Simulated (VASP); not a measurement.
# SrTl (Pm-3m) in VASP: a series of runs

One crystal, SrTl, is run at these levels: PBEsol; tasks: single point, relaxation of cell and atoms.

Everything below comes from runs of VASP 6.6.1. Logs are shortened: lines on timing, memory, paths and dates and some standing lists are left out, and cuts for length are marked.

## (1) The undisturbed crystal

Symmetry: Pm-3m, No. 221, cubic system. The conventional cell has a = 4.021 Å, b = 4.021 Å, c = 4.021 Å, α = 90.00°, β = 90.00°, γ = 90.00°. Sr (site symmetry m-3m) has 8 Tl at 3.48 Å as nearest neighbours. Around Tl (site symmetry m-3m) lie 8 Sr at 3.48 Å.

## (2) Single point, PBEsol (cell and atoms relaxed tightly for response)

INCAR reads:

```
SYSTEM = SrTl
PREC = Accurate
ENCUT = 520
EDIFF = 1E-6
ISMEAR = -1
SIGMA = 0.15
LREAL = .False.
LASPH = .True.
NELM = 100
ALGO = Fast
ISIF = 2
LWAVE = .False.
LCHARG = .False.
GGA = PS
NBANDS = 18
```

KPOINTS reads:

```
regular mesh
0
Gamma
  10 10 10
  0 0 0
```

POSCAR reads:

```
SrTl
1.0
    4.0237093479      0.0000000000      0.0000000000
    0.0000000000      4.0237093479      0.0000000000
    0.0000000000      0.0000000000      4.0237093479
Sr Tl
1 1
Direct
    0.0000000000      0.0000000000      0.0000000000
    0.5000000000      0.5000000000      0.5000000000
```

Potentials or basis: VASP PAW PBE potentials, release 64 (Sr_sv, Tl_d).

Started as:

```console
cat potpaw_PBE.64/Sr_sv/POTCAR potpaw_PBE.64/Tl_d/POTCAR > POTCAR
mpirun -np 1 vasp_std > vasp.out
```

OUTCAR:

```text
SYSTEM = SrTl
   PREC = Accurate
   ENCUT = 520
   EDIFF = 1E-6
   ISMEAR = -1
   LREAL = .False.
   LASPH = .True.
   NELM = 100
   ISIF = 2
   GGA = PS

 ion  position               nearest neighbor table
   1  0.000  0.000  0.000-   2 3.48   2 3.48   2 3.48   2 3.48   2 3.48   2 3.48   2 3.48   2 3.48

   2  0.500  0.500  0.500-   1 3.48   1 3.48   1 3.48   1 3.48   1 3.48   1 3.48   1 3.48   1 3.48

  LATTYP: Found a simple cubic cell.
 ALAT       =     4.0237093479

  Lattice vectors:

 A1 = (   4.0237093479,   0.0000000000,   0.0000000000)
 A2 = (   0.0000000000,   4.0237093479,   0.0000000000)
 A3 = (   0.0000000000,   0.0000000000,   4.0237093479)

Analysis of symmetry for initial positions (statically):
=====================================================================
 Subroutine PRICEL returns:
 Original cell was already a primitive cell.

 Routine SETGRP: Setting up the symmetry group for a
 simple cubic supercell.

 Subroutine GETGRP returns: Found 48 space group operations
 (whereof 48 operations were pure point group operations)
 out of a pool of 48 trial point group operations.

The static configuration has the point symmetry O_h .

Analysis of symmetry for dynamics (positions and initial velocities):
=====================================================================
 Subroutine PRICEL returns:
 Original cell was already a primitive cell.

 Routine SETGRP: Setting up the symmetry group for a
 simple cubic supercell.

 Subroutine GETGRP returns: Found 48 space group operations
 (whereof 48 operations were pure point group operations)
 out of a pool of 48 trial point group operations.

The dynamic configuration has the point symmetry O_h .

 Subroutine INISYM returns: Found 48 space group operations
 (whereof 48 operations are pure point group operations),
 and found     1 'primitive' translations

----------------------------------------------------------------------------------------

                                     Primitive cell

  volume of cell :      65.1448

  direct lattice vectors                    reciprocal lattice vectors
     4.023709348  0.000000000  0.000000000     0.248526897  0.000000000  0.000000000
     0.000000000  4.023709348  0.000000000     0.000000000  0.248526897  0.000000000
     0.000000000  0.000000000  4.023709348     0.000000000  0.000000000  0.248526897

  length of vectors
     4.023709348  4.023709348  4.023709348     0.248526897  0.248526897  0.248526897

  position of ions in fractional coordinates (direct lattice)
     0.000000000  0.000000000  0.000000000
     0.500000000  0.500000000  0.500000000

  ion indices of the primitive-cell ions
   primitive index   ion index
                 1           1
                 2           2

----------------------------------------------------------------------------------------

 KPOINTS: regular mesh

Automatic generation of k-mesh.
 Grid dimensions read from file:
 generate k-points for:   10   10   10

 Generating k-lattice:

  Cartesian coordinates                     Fractional coordinates (reciprocal lattice)
     0.024852690  0.000000000  0.000000000     0.100000000  0.000000000  0.000000000
     0.000000000  0.024852690  0.000000000     0.000000000  0.100000000  0.000000000
     0.000000000  0.000000000  0.024852690     0.000000000  0.000000000  0.100000000

  Length of vectors
     0.024852690  0.024852690  0.024852690

  Shift w.r.t. Gamma in fractional coordinates (k-lattice)
     0.000000000  0.000000000  0.000000000

 Subroutine IBZKPT returns following result:
 ===========================================

 Found     56 irreducible k-points:

 Following reciprocal coordinates:
            Coordinates               Weight
  0.000000  0.000000  0.000000      1.000000
  0.100000  0.000000  0.000000      6.000000
  0.200000  0.000000  0.000000      6.000000
  0.300000  0.000000  0.000000      6.000000
  0.400000  0.000000  0.000000      6.000000
  0.500000  0.000000  0.000000      3.000000
[... 16 lines left out ...]
  0.200000  0.100000  0.100000     24.000000
  0.300000  0.100000  0.100000     24.000000
 [... further k-points ...]
   k-points           NKPTS =     56   k-points in BZ     NKDIM =     56   number of bands    NBANDS=     18
   number of dos      NEDOS =    301   number of ions     NIONS =      2
   total plane-waves  NPLWV =  27000
   dimension x,y,z NGX =    30 NGY =   30 NGZ =   30
   dimension x,y,z NGXF=    60 NGYF=   60 NGZF=   60
   ions per type =               1   1
   NGX,Y,Z   is equivalent  to a cutoff of  12.39, 12.39, 12.39 a.u.
   NGXF,Y,Z  is equivalent  to a cutoff of  24.79, 24.79, 24.79 a.u.
 SYSTEM =  SrTl
   PREC   = accura    normal or accurate (medium, high low for compatibility)
   ISTART =      0    job   : 0-new  1-cont  2-samecut
   ICHARG =      2    charge: 1-file 2-atom 10-const
   ISPIN  =      1    spin polarized calculation?
   LNONCOLLINEAR =      F non collinear calculations
   LSORBIT =      F    spin-orbit coupling
   LASPH  =      T    aspherical Exc in radial PAW
   ENCUT  =  520.0 eV  38.22 Ry    6.18 a.u.   7.48  7.48  7.48*2*pi/ulx,y,z
   NELM   =    100;   NELMIN=  2; NELMDL= -5     # of ELM steps
   EDIFF  = 0.1E-05   stopping-criterion for ELM
   LREAL  =      F    real-space projection
   EDIFFG = 0.1E-04   stopping-criterion for IOM
   NSW    =      0    number of steps for IOM
   IBRION =     -1    ionic relax: 0-MD 1-quasi-New 2-CG
   NFREE  =      0    steps in history (QN), initial steepest desc. (CG)
   ISIF   =      2    stress and relaxation
   ISYM   =      2    0-nonsym 1-usesym 2-fastsym
   POTIM  = 0.5000    time-step for ionic-motion
   TEBEG  =    0.0;   TEEND  =   0.0 temperature during run
   PSTRESS=    0.0 pullay stress
   NELECT =      23.0000    total number of electrons
   NUPDOWN=      -1.0000    fix difference up-down
   EMIN   =  10.00;   EMAX   =-10.00  energy-range for DOS
   EFERMI =   0.00;   METHOD = LEGACY
   ISMEAR =    -1;   SIGMA  =   0.15  broadening in eV -4-tet -1-fermi 0-gaus
   EFERMI_NEDOS =   21; number of points for ismear=-14 and -15
   IALGO  =     68    algorithm
   IMIX   =      4    mixing-type and parameters
     AMIX     =   0.40;   BMIX     =  1.00
     AMIX_MAG =   1.60;   BMIX_MAG =  1.00
  volume/ion in A,a.u.               =      32.57       219.81
  Fermi-wavevector in a.u.,A,eV,Ry     =   1.157064  2.186535 18.215451  1.338798
  Thomas-Fermi vector in A             =   2.293679
   LORBIT       =      0    0 simple, 1 ext, 2 COOP (PROOUT), +10 PAW based schemes
   GGA     = PS    functional components
   LHFCALC =     F    Hartree Fock is set to
   AEXX    =    0.0000 exact exchange contribution
   IVDW    =     0    specifies the selected vdW correction
   LEPSILON=     F    determine dielectric tensor
   LRPA    =     F    only Hartree local field effects (RPA)
 non-spin polarized calculation
 RMM-DIIS sequential band-by-band and
  energy-cutoff  :      520.00
  volume of cell :       65.14
 maximum number of plane-waves:      1775
 NGX is ok and might be reduce to    30
   NGX = 15   NGY = 15   NGZ = 15

 number of electron      23.0000009 magnetization

 Free energy of the ion-electron system (eV)
  ---------------------------------------------------
  ext. energy  EPLUGINS =         0.00000000
  ---------------------------------------------------
  free energy    TOTEN  =        -5.45457698 eV

  energy without entropy =       -5.36962981  energy(sigma->0) =       -5.41210339

 E-fermi :   4.3568     XC(G=0):  -9.4786

 val. band max:        4.2784878155   @ k =   0.5000   0.3000   0.0000
 cond. band min:       4.3725164519   @ k =   0.5000   0.5000   0.3000
 fundamental gap:      0.0940286364
 Fermi energy:         4.3567634296

 k-point     1 :       0.0000    0.0000    0.0000
  band No.  band energies     occupation
      1     -31.3367      2.00000
      2     -13.3080      2.00000
      3     -13.3080      2.00000
      4     -13.3080      2.00000
      5      -7.0746      2.00000
      6      -7.0746      2.00000
[... 10 lines left out ...]
     17       9.4753      0.00000
     18       9.4753      0.00000

 k-point     2 :       0.1000    0.0000    0.0000
  band No.  band energies     occupation
      1     -31.3356      2.00000
      2     -13.3316      2.00000
      3     -13.3066      2.00000
      4     -13.3066      2.00000
      5      -7.0729      2.00000
      6      -7.0591      2.00000
[... 10 lines left out ...]
     17       9.6550      0.00000
     18       9.7195      0.00000

 k-point     3 :       0.2000    0.0000    0.0000
  band No.  band energies     occupation
      1     -31.3327      2.00000
      2     -13.3928      2.00000
      3     -13.3032      2.00000
      4     -13.3032      2.00000
      5      -7.0685      2.00000
      6      -7.0184      2.00000
[... 10 lines left out ...]
     17      10.3086      0.00000
     18      10.3589      0.00000

 k-point     4 :       0.3000    0.0000    0.0000
  band No.  band energies     occupation
      1     -31.3290      2.00000
      2     -13.4667      2.00000
      3     -13.2990      2.00000
      4     -13.2990      2.00000
      5      -7.0630      2.00000
      6      -6.9683      2.00000
[... 375 lines left out ...]
      4     -13.3251      2.00000
      5      -7.0490      2.00000
      6      -7.0490      2.00000
[... 10 lines left out ...]
     17       9.6378      0.00000
     18       9.6379      0.00000

 k-point    23 :       0.2000    0.1000    0.1000
  band No.  band energies     occupation
      1     -31.3305      2.00000
      2     -13.3883      2.00000
      3     -13.3249      2.00000
      4     -13.3215      2.00000
      5      -7.0454      2.00000
      6      -7.0086      2.00000
[... 10 lines left out ...]
     17       9.8730      0.00000
     18      10.3516      0.00000

 k-point    24 :       0.3000    0.1000    0.1000
  band No.  band energies     occupation
      1     -31.3269      2.00000
      2     -13.4598      2.00000
      3     -13.3183      2.00000
      4     -13.3171      2.00000
      5      -7.0409      2.00000
      6      -6.9810      2.00000
[... 10 lines left out ...]
     17      10.2297      0.00000
     18      11.1755      0.00000

 [... further k-points ...]

------------------------ aborting loop because EDIFF is reached ----------------------------------------

  FORCE on cell =-STRESS in cart. coord.  units (eV):
  Direction    XX          YY          ZZ          XY          YZ          ZX
  --------------------------------------------------------------------------------------
  -------------------------------------------------------------------------------------
  Total        0.0106397      0.0106397      0.0106397     -0.0000000     -0.0000000      0.0000000
  in kB        0.2616730      0.2616730      0.2616730     -0.0000000     -0.0000000      0.0000000
  external PRESSURE =       0.2616730 kB  Pullay stress =       0.0000000 kB

 VOLUME and BASIS-vectors are now :
 -----------------------------------------------------------------------------
  energy-cutoff  :      520.00
  volume of cell :       65.14
      direct lattice vectors                 reciprocal lattice vectors
     4.023709348  0.000000000  0.000000000     0.248526897  0.000000000  0.000000000
     0.000000000  4.023709348  0.000000000     0.000000000  0.248526897  0.000000000
     0.000000000  0.000000000  4.023709348     0.000000000  0.000000000  0.248526897

 POSITION                                       TOTAL-FORCE (eV/Angst)
 -----------------------------------------------------------------------------------
      0.00000      0.00000      0.00000         0.000000      0.000000      0.000000
      2.01185      2.01185      2.01185         0.000000      0.000000      0.000000
 -----------------------------------------------------------------------------------
    total drift:                                0.000000      0.000000      0.000000

  FREE ENERGIE OF THE ION-ELECTRON SYSTEM (eV)
  ---------------------------------------------------
  free  energy   TOTEN  =        -5.4545769820 eV

  energy  without entropy=       -5.3696298077  energy(sigma->0) =       -5.41210339
```

It took 32 s on 1 thread of AMD EPYC 9R45 (Zen 5), shared host; peak memory 0.18 GiB.

Results:

```yaml
Free_energy: -5.4546 eV
Pressure: 0.0 GPa
Band_gap_on_the_k_mesh: none (metal or under the smearing width)
```

Caveat: the PAW data sets were made with another functional, which shifts forces and pressure a little.

## (3) Relaxation of cell and atoms, PBEsol (cell and atoms relaxed tightly for response)

INCAR reads:

```
SYSTEM = SrTl
PREC = Accurate
ENCUT = 600
EDIFF = 1E-6
ISMEAR = -1
SIGMA = 0.15
LREAL = .False.
LASPH = .True.
NELM = 100
ALGO = Normal
ISIF = 3
LWAVE = .False.
LCHARG = .False.
GGA = PS
IBRION = 2
NSW = 80
EDIFFG = -0.001
```

KPOINTS reads:

```
Automatic mesh
0
Gamma
  10 10 10
  0 0 0
```

POSCAR reads:

```
SrTl
1.0
    4.0214328267      0.0000000000      0.0000000000
    0.0000000000      4.0214328267      0.0000000000
    0.0000000000      0.0000000000      4.0214328267
Sr Tl
1 1
Direct
    0.0000000000      0.0000000000      0.0000000000
    0.5000000000      0.5000000000      0.5000000000
```

Potentials or basis: VASP PAW PBE potentials, release 64 (Sr_sv, Tl_d).

Started as:

```console
cat potpaw_PBE.64/Sr_sv/POTCAR potpaw_PBE.64/Tl_d/POTCAR > POTCAR
mpirun -np 1 vasp_std > vasp.out
```

Run time: 78 s. Hardware: 1 thread of AMD EPYC 9R45 (Zen 5), shared host; peak memory 0.21 GiB.

Results (log left out):

```
Free energy                            : -5.4545 eV
Relaxed volume                         : 32.64 Å³/atom
Relaxed cell                           : a = 4.026 Å, b = 4.026 Å, c = 4.026 Å, α = 90.00°, β = 90.00°, γ = 90.00°
Space group after relaxing (to 0.05 Å) : Pm-3m (No. 221)
Energy gained by relaxing              : 0.0 meV/atom
Ionic steps                            : 6
Pressure after relaxing                : 0.0 GPa
Band gap on the k mesh                 : none (metal or under the smearing width)
```

Final structure:
```
Sr Tl
1.0
     4.02629    0.00000    0.00000
     0.00000    4.02629    0.00000
     0.00000    0.00000    4.02629
Sr Tl
1 1
Direct
  0.00000 0.00000 0.00000
  0.50000 0.50000 0.50000
```

Levels at points of the mesh, in eV from the Fermi level:
```csv
k point,band 7,band 8,band 9,band 10,band 11,band 12,band 13,band 14,band 15
"(0.00, 0.00, 0.00)",-11.31,-11.31,-11.31,-7.93,1.23,1.23,2.90,2.90,2.90
"(0.50, 0.00, 0.00)",-11.33,-11.30,-11.27,-6.39,-3.01,1.60,1.62,1.62,5.10
"(0.50, 0.50, 0.00)",-11.36,-11.35,-11.18,-5.98,-0.83,-0.83,0.95,3.74,3.74
"(0.50, 0.50, 0.50)",-11.36,-11.17,-11.17,-4.70,-1.47,-1.47,-1.47,4.38,4.38
```

Caveat: the PAW data sets were made with another functional, which shifts forces and pressure a little.
